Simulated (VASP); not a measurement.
Wanted: the native input for a VASP 6.6.1 run.

```yaml
Task: single point
Functional: PBEsol
Potentials_or_basis: VASP PAW PBE potentials, release 64 (La, Tl_d)
Cutoff: 520 eV
k_mesh: 6 × 6 × 6
Occupations: fermi-dirac, width 0.1 eV
Spin: no spin polarisation
Dipole_correction: no
Further_INCAR_settings: ALGO = Normal; EDIFF = 1e-07; NBANDS = 19
```

The structure of LaTl lies in POSCAR:

```
LaTl
1.0
    3.9222107590      0.0000000000      0.0000000000
    0.0000000000      3.9222107590      0.0000000000
    0.0000000000      0.0000000000      3.9222107590
La Tl
1 1
Direct
    0.0000000000      0.0000000000      0.0000000000
    0.5000000000      0.5000000000      0.5000000000
```

One way to write it, as run:

INCAR

```
SYSTEM = LaTl
ALGO     = Normal         ! electronic algorithm
EDIFF    = 1E-7           ! SCF threshold, eV
ENCUT    = 520            ! plane-wave cutoff, eV
GGA      = PS             ! functional
ISIF     = 2              ! what is computed and relaxed
ISMEAR   = -1             ! smearing method
LASPH    = .TRUE.         ! aspherical terms in the spheres
LCHARG   = .FALSE.        ! write CHGCAR
LREAL    = .FALSE.        ! projectors in reciprocal space
LWAVE    = .FALSE.        ! write WAVECAR
NBANDS   = 19             ! bands
NELM     = 100            ! most SCF steps
PREC     = Accurate       ! precision mode
SIGMA    = 0.1            ! smearing width, eV
```

KPOINTS

```
k-points
0
G
  6 6 6
  0 0 0
```

Potentials or basis: VASP PAW PBE potentials, release 64 (La, Tl_d).

Run with:

```console
$ cat potpaw_PBE.64/La/POTCAR potpaw_PBE.64/Tl_d/POTCAR > POTCAR
$ mpirun -np 1 vasp_std > vasp.out
```

It gave:

```json
{
 "Pressure": "-0.1 GPa",
 "Band gap on the k mesh": "none (metal or under the smearing width)"
}
```

Caveat: the PAW data sets were made with another functional, which shifts forces and pressure a little.

Wall time 18 s on 1 thread of Intel(R) Xeon(R) 6975P-C (Granite Rapids) (shared host), peak memory 0.18 GiB.
